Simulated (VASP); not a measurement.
# AcMgO3 (Pm-3m) in VASP: a series of runs

One crystal, AcMgO3, is run at these levels: PBEsol; tasks: single point.

Everything below comes from runs of VASP 6.6.1. Logs are shortened: lines on timing, memory, paths and dates and some standing lists are left out, and cuts for length are marked.

### Step 1. Starting point

Symmetry: Pm-3m, No. 221, cubic system. The conventional cell has a = 4.142 Å, b = 4.142 Å, c = 4.142 Å, α = 90.00°, β = 90.00°, γ = 90.00°. Ac (site symmetry m-3m) has 12 O at 2.93 Å as nearest neighbours. Around Mg (site symmetry m-3m) lie 6 O at 2.07 Å. O (site symmetry 4/mmm) is surrounded by 2 Mg at 2.07 Å.

The cell comes from a database or a generator and needn't be the stable form of this composition.

### Step 2. Single point, PBEsol

The input, INCAR:

```
SYSTEM = AcMgO3
  ALGO = Normal
  EDIFF = 1E-6
  ENCUT = 520
  GGA = PS
  ISIF = 2
  ISMEAR = 0
  LASPH = .TRUE.
  LCHARG = .FALSE.
  LREAL = .FALSE.
  LWAVE = .FALSE.
  NBANDS = 24
  NELM = 100
  PREC = Accurate
  SIGMA = 0.05
```

The input, KPOINTS:

```
k-points
0
G
  6 6 6
  0 0 0
```

The input, POSCAR:

```
AcMgO3
1.0
    4.1419970344      0.0000000000      0.0000000000
    0.0000000000      4.1419970344      0.0000000000
    0.0000000000      0.0000000000      4.1419970344
Ac Mg O
1 1 3
Direct
    0.0000000000      0.0000000000      0.0000000000
    0.5000000000      0.5000000000      0.5000000000
    0.5000000000      0.5000000000      0.0000000000
    0.5000000000      0.0000000000      0.5000000000
    0.0000000000      0.5000000000      0.5000000000
```

Potentials or basis: VASP PAW PBE potentials, release 64 (Ac, Mg, O).

Command:

```console
$ cat potpaw_PBE.64/Ac/POTCAR potpaw_PBE.64/Mg/POTCAR potpaw_PBE.64/O/POTCAR > POTCAR
$ mpirun -np 1 vasp_std > vasp.out
```

OUTCAR:

```text
SYSTEM = AcMgO3
   EDIFF = 1E-6
   ENCUT = 520
   GGA = PS
   ISIF = 2
   ISMEAR = 0
   LASPH = .TRUE.
   LREAL = .FALSE.
   NELM = 100
   PREC = Accurate

 ion  position               nearest neighbor table
   1  0.000  0.000  0.000-   2 3.59   2 3.59   2 3.59   2 3.59   2 3.59   2 3.59   2 3.59   2 3.59

   2  0.500  0.500  0.500-   3 2.07   4 2.07   5 2.07   3 2.07   4 2.07   5 2.07   1 3.59   1 3.59
                             1 3.59   1 3.59   1 3.59   1 3.59   1 3.59   1 3.59
   3  0.500  0.500  0.000-   2 2.07   2 2.07
   4  0.500  0.000  0.500-   2 2.07   2 2.07
   5  0.000  0.500  0.500-   2 2.07   2 2.07

  LATTYP: Found a simple cubic cell.
 ALAT       =     4.1419970344

  Lattice vectors:

 A1 = (   4.1419970344,   0.0000000000,   0.0000000000)
 A2 = (   0.0000000000,   4.1419970344,   0.0000000000)
 A3 = (   0.0000000000,   0.0000000000,   4.1419970344)

Analysis of symmetry for initial positions (statically):
=====================================================================
 Subroutine PRICEL returns:
 Original cell was already a primitive cell.

 Routine SETGRP: Setting up the symmetry group for a
 simple cubic supercell.

 Subroutine GETGRP returns: Found 48 space group operations
 (whereof 48 operations were pure point group operations)
 out of a pool of 48 trial point group operations.

The static configuration has the point symmetry O_h .

Analysis of symmetry for dynamics (positions and initial velocities):
=====================================================================
 Subroutine PRICEL returns:
 Original cell was already a primitive cell.

 Routine SETGRP: Setting up the symmetry group for a
 simple cubic supercell.

 Subroutine GETGRP returns: Found 48 space group operations
 (whereof 48 operations were pure point group operations)
 out of a pool of 48 trial point group operations.

The dynamic configuration has the point symmetry O_h .

 Subroutine INISYM returns: Found 48 space group operations
 (whereof 48 operations are pure point group operations),
 and found     1 'primitive' translations

----------------------------------------------------------------------------------------
[... 91 lines left out ...]
   LASPH  =      T    aspherical Exc in radial PAW
   ENCUT  =  520.0 eV  38.22 Ry    6.18 a.u.   7.70  7.70  7.70*2*pi/ulx,y,z
   NELM   =    100;   NELMIN=  2; NELMDL= -5     # of ELM steps
   EDIFF  = 0.1E-05   stopping-criterion for ELM
   LREAL  =      F    real-space projection
   EDIFFG = 0.1E-04   stopping-criterion for IOM
   NSW    =      0    number of steps for IOM
   IBRION =     -1    ionic relax: 0-MD 1-quasi-New 2-CG
   NFREE  =      0    steps in history (QN), initial steepest desc. (CG)
   ISIF   =      2    stress and relaxation
   ISYM   =      2    0-nonsym 1-usesym 2-fastsym
   POTIM  = 0.5000    time-step for ionic-motion
   TEBEG  =    0.0;   TEEND  =   0.0 temperature during run
   PSTRESS=    0.0 pullay stress
   NELECT =      31.0000    total number of electrons
   NUPDOWN=      -1.0000    fix difference up-down
   EMIN   =  10.00;   EMAX   =-10.00  energy-range for DOS
   EFERMI =   0.00;   METHOD = LEGACY
   ISMEAR =     0;   SIGMA  =   0.05  broadening in eV -4-tet -1-fermi 0-gaus
   EFERMI_NEDOS =   21; number of points for ismear=-14 and -15
   IALGO  =     38    algorithm
   IMIX   =      4    mixing-type and parameters
     AMIX     =   0.40;   BMIX     =  1.00
     AMIX_MAG =   1.60;   BMIX_MAG =  1.00
  volume/ion in A,a.u.               =      14.21        95.91
  Fermi-wavevector in a.u.,A,eV,Ry     =   1.241611  2.346305 20.974718  1.541598
  Thomas-Fermi vector in A             =   2.376001
   LORBIT       =      0    0 simple, 1 ext, 2 COOP (PROOUT), +10 PAW based schemes
   GGA     = PS    functional components
   LHFCALC =     F    Hartree Fock is set to
   AEXX    =    0.0000 exact exchange contribution
   IVDW    =     0    specifies the selected vdW correction
   LEPSILON=     F    determine dielectric tensor
   LRPA    =     F    only Hartree local field effects (RPA)
 non-spin polarized calculation
 Gauss-broadening in eV      SIGMA  =   0.05
  energy-cutoff  :      520.00
  volume of cell :       71.06
 maximum number of plane-waves:      1936
 NGX is ok and might be reduce to    32
   NGX = 15   NGY = 15   NGZ = 15

 number of electron      31.0000014 magnetization

 Free energy of the ion-electron system (eV)
  ---------------------------------------------------
  ext. energy  EPLUGINS =         0.00000000
  ---------------------------------------------------
  free energy    TOTEN  =       -34.67196175 eV

  energy without entropy =      -34.66055967  energy(sigma->0) =      -34.66626071

 E-fermi :   3.6349     XC(G=0): -10.8914

 val. band max:        3.6221050191   @ k =   0.5000   0.3333   0.3333
 cond. band min:       3.6512522253   @ k =   0.3333   0.3333   0.1667
 fundamental gap:      0.0291472062
 Fermi energy:         3.6349431716

 k-point     1 :       0.0000    0.0000    0.0000
  band No.  band energies     occupation
      1     -29.4002      2.00000
      2     -12.6955      2.00000
      3     -11.5263      2.00000
      4     -11.5263      2.00000
      5      -8.9476      2.00000
      6      -8.9476      2.00000
[... 529 lines left out ...]
     23      11.6630      0.00000
     24      12.1654      0.00000

------------------------ aborting loop because EDIFF is reached ----------------------------------------

  FORCE on cell =-STRESS in cart. coord.  units (eV):
  Direction    XX          YY          ZZ          XY          YZ          ZX
  --------------------------------------------------------------------------------------
  -------------------------------------------------------------------------------------
  Total       -6.5958019     -6.5958019     -6.5958019     -0.0000000      0.0000000     -0.0000000
  in kB     -148.7129666   -148.7129666   -148.7129666     -0.0000000      0.0000000     -0.0000000
  external PRESSURE =    -148.7129666 kB  Pullay stress =       0.0000000 kB

 VOLUME and BASIS-vectors are now :
 -----------------------------------------------------------------------------
  energy-cutoff  :      520.00
  volume of cell :       71.06
      direct lattice vectors                 reciprocal lattice vectors
     4.141997034  0.000000000  0.000000000     0.241429434  0.000000000  0.000000000
     0.000000000  4.141997034  0.000000000     0.000000000  0.241429434  0.000000000
     0.000000000  0.000000000  4.141997034     0.000000000  0.000000000  0.241429434

 POSITION                                       TOTAL-FORCE (eV/Angst)
 -----------------------------------------------------------------------------------
      0.00000      0.00000      0.00000         0.000000      0.000000      0.000000
      2.07100      2.07100      2.07100         0.000000      0.000000      0.000000
      2.07100      2.07100      0.00000         0.000000      0.000000      0.000000
      2.07100      0.00000      2.07100         0.000000      0.000000      0.000000
      0.00000      2.07100      2.07100         0.000000      0.000000      0.000000
 -----------------------------------------------------------------------------------
    total drift:                                0.000000     -0.000000     -0.000000

  FREE ENERGIE OF THE ION-ELECTRON SYSTEM (eV)
  ---------------------------------------------------
  free  energy   TOTEN  =       -34.6719617524 eV

  energy  without entropy=      -34.6605596709  energy(sigma->0) =      -34.66626071
```

OSZICAR:

```text
N       E                     dE             d eps       ncg     rms          rms(c)
DAV:   1     0.295485718467E+03    0.29549E+03   -0.13551E+04   960   0.122E+03
DAV:   2    -0.112256264417E+02   -0.30671E+03   -0.29482E+03  1264   0.304E+02
DAV:   3    -0.365638078547E+02   -0.25338E+02   -0.24958E+02  1288   0.104E+02
DAV:   4    -0.378637005878E+02   -0.12999E+01   -0.12930E+01  1672   0.225E+01
DAV:   5    -0.378819955780E+02   -0.18295E-01   -0.18269E-01  1288   0.224E+00    0.129E+01
DAV:   6    -0.346899200565E+02    0.31921E+01   -0.13061E+01  1192   0.194E+01    0.958E+00
DAV:   7    -0.347108115483E+02   -0.20891E-01   -0.15276E+00  1536   0.740E+00    0.614E+00
DAV:   8    -0.346920976744E+02    0.18714E-01   -0.35592E-01  1080   0.369E+00    0.103E+00
DAV:   9    -0.346716569634E+02    0.20441E-01   -0.10762E-01  1488   0.194E+00    0.173E-01
DAV:  10    -0.346719533299E+02   -0.29637E-03   -0.60902E-03  1272   0.469E-01    0.639E-02
DAV:  11    -0.346719726765E+02   -0.19347E-04   -0.19210E-04  1432   0.881E-02    0.342E-02
DAV:  12    -0.346719621464E+02    0.10530E-04   -0.94104E-05  1512   0.550E-02    0.108E-02
DAV:  13    -0.346719617524E+02    0.39395E-06   -0.95538E-06  1320   0.181E-02
   1 F= -.34671962E+02 E0= -.34666261E+02  d E =-.114021E-01
```

Run time: 19 s. Hardware: 1 thread of Intel Xeon Platinum 8488C (Sapphire Rapids), shared host; peak memory 0.2 GiB.

Results:

* Free energy: -34.6720 eV
* Pressure: -14.9 GPa
* Band gap on the k mesh: none (metal or under the smearing width)

Caveat: the PAW data sets were made with another functional, which shifts forces and pressure a little; spin-orbit coupling is left out, which moves the levels of the heavy elements; an odd number of electrons without spin polarisation forces a metal; a magnetic or distorted state may lie lower.

### Step 3. Single point, PBEsol

This run uses another cell than the first one, of 13.50 Å³/atom, 0.950 times its volume.

The input, INCAR:

```
SYSTEM = AcMgO3
  ALGO = Normal
  EDIFF = 1E-7
  ENCUT = 520
  GGA = PS
  ISIF = 2
  ISMEAR = 0
  LASPH = .True.
  LCHARG = .False.
  LREAL = .False.
  LWAVE = .False.
  NBANDS = 24
  NELM = 100
  PREC = Accurate
  SIGMA = 0.05
```

The input, KPOINTS:

```
k-points
0
Gamma
  6 6 6
  0 0 0
```

Changes to POSCAR since step 2:

```diff
@@ -2,5 +2,5 @@
 1.0
-    4.1419970344      0.0000000000      0.0000000000
-    0.0000000000      4.1419970344      0.0000000000
-    0.0000000000      0.0000000000      4.1419970344
+    4.0717801299      0.0000000000      0.0000000000
+    0.0000000000      4.0717801299      0.0000000000
+    0.0000000000      0.0000000000      4.0717801299
 Ac Mg O
```

Potentials or basis: VASP PAW PBE potentials, release 64 (Ac, Mg, O).

Command:

```console
$ cat potpaw_PBE.64/Ac/POTCAR potpaw_PBE.64/Mg/POTCAR potpaw_PBE.64/O/POTCAR > POTCAR
$ mpirun -np 1 vasp_std > vasp.out
```

It took 27 s on 1 thread of Intel Xeon Platinum 8488C (Sapphire Rapids), shared host; peak memory 0.2 GiB.

The run converged. Its results:

| Item | Value |
| --- | --- |
| Free energy | -34.9525 eV |
| Pressure | -10.5 GPa |
| Band gap on the k mesh | none (metal or under the smearing width) |

Levels at points of the mesh, in eV from the Fermi level:
```csv
k point,band 13,band 14,band 15,band 16,band 17,band 18
"(0.00, 0.00, 0.00)",-0.95,0.26,0.26,0.26,3.88,3.88
"(0.50, 0.00, 0.00)",-1.03,-1.03,-0.35,-0.35,6.14,6.27
"(0.50, 0.50, 0.00)",-0.78,-0.78,-0.42,0.14,6.94,7.11
"(0.50, 0.50, 0.50)",-0.40,0.14,0.14,0.14,5.86,5.86
```

Caveat: the PAW data sets were made with another functional, which shifts forces and pressure a little; spin-orbit coupling is left out, which moves the levels of the heavy elements; an odd number of electrons without spin polarisation forces a metal; a magnetic or distorted state may lie lower.

### Step 4. Single point, PBEsol

This run uses another cell than the first one, of 12.83 Å³/atom, 0.902 times its volume.

The input, INCAR:

```
SYSTEM = AcMgO3
PREC     = Accurate       ! precision mode
ENCUT    = 520            ! plane-wave cutoff, eV
EDIFF    = 1E-6           ! SCF threshold, eV
ISMEAR   = 0              ! smearing method
SIGMA    = 0.05           ! smearing width, eV
LREAL    = .False.        ! projectors in reciprocal space
LASPH    = .True.         ! aspherical terms in the spheres
NELM     = 60             ! most SCF steps
ALGO     = Fast           ! electronic algorithm
ISIF     = 2              ! what is computed and relaxed
LWAVE    = .False.        ! write WAVECAR
LCHARG   = .False.        ! write CHGCAR
GGA      = PS             ! functional
NBANDS   = 24             ! bands
```

The input, KPOINTS:

```
Automatic mesh
0
Gamma
  6 6 6
  0 0 0
```

Changes to POSCAR since step 3:

```diff
@@ -2,5 +2,5 @@
 1.0
-    4.0717801299      0.0000000000      0.0000000000
-    0.0000000000      4.0717801299      0.0000000000
-    0.0000000000      0.0000000000      4.0717801299
+    4.0027535724      0.0000000000      0.0000000000
+    0.0000000000      4.0027535724      0.0000000000
+    0.0000000000      0.0000000000      4.0027535724
 Ac Mg O
```

Command:

```console
$ cat potpaw_PBE.64/Ac/POTCAR potpaw_PBE.64/Mg/POTCAR potpaw_PBE.64/O/POTCAR > POTCAR
$ mpirun -np 1 vasp_std > vasp.out
```

Run time: 53 s. Hardware: 1 thread of Intel Xeon Platinum 8488C (Sapphire Rapids), shared host; peak memory 0.2 GiB.

It converged, with:

| Property | Result |
| --- | --- |
| Free energy | -35.1137 eV |
| Pressure | -4.9 GPa |
| Band gap on the k mesh | none (metal or under the smearing width) |

Levels at points of the mesh, in eV from the Fermi level:
```
           k point  band 11  band 12  band 13  band 14  band 15  band 16  band 17  band 18  band 19  band 20
(0.00, 0.00, 0.00)    -1.05    -1.05    -1.05     0.29     0.29     0.29     3.97     3.97     5.72     6.99
(0.50, 0.00, 0.00)    -2.00    -1.99    -1.09    -1.09    -0.38    -0.38     6.39     6.60     7.22     7.68
(0.50, 0.50, 0.00)    -1.97    -1.81    -0.77    -0.77    -0.47     0.12     7.30     7.41     7.41     7.42
(0.50, 0.50, 0.50)    -1.52    -0.44    -0.44     0.12     0.12     0.12     6.15     6.15     6.15     7.93
```

Caveat: the PAW data sets were made with another functional, which shifts forces and pressure a little; spin-orbit coupling is left out, which moves the levels of the heavy elements; an odd number of electrons without spin polarisation forces a metal; a magnetic or distorted state may lie lower.

### Step 5. Overview

```tsv
cell	gap on the mesh (eV)	pressure (GPa)
Pm-3m, 14.21 Å³/atom	none	-14.9
Pm-3m, 13.5 Å³/atom	none	-10.5
Pm-3m, 12.83 Å³/atom	none	-4.9
```

Alike in all rows: task single point; level PBEsol; potentials or basis VASP PAW PBE potentials, release 64 (Ac, Mg, O); no spin polarisation; k mesh 6 × 6 × 6; cutoff (eV) 520; smearing gaussian 0.05 eV.

Every run on the cell as given and a fine mesh finds a metal.

Caveats: the PAW data sets were made with another functional, which shifts forces and pressure a little; spin-orbit coupling is left out, which moves the levels of the heavy elements; an odd number of electrons without spin polarisation forces a metal; a magnetic or distorted state may lie lower.

Total energies depend on the potentials used, so only differences within one code and one set of settings carry meaning.
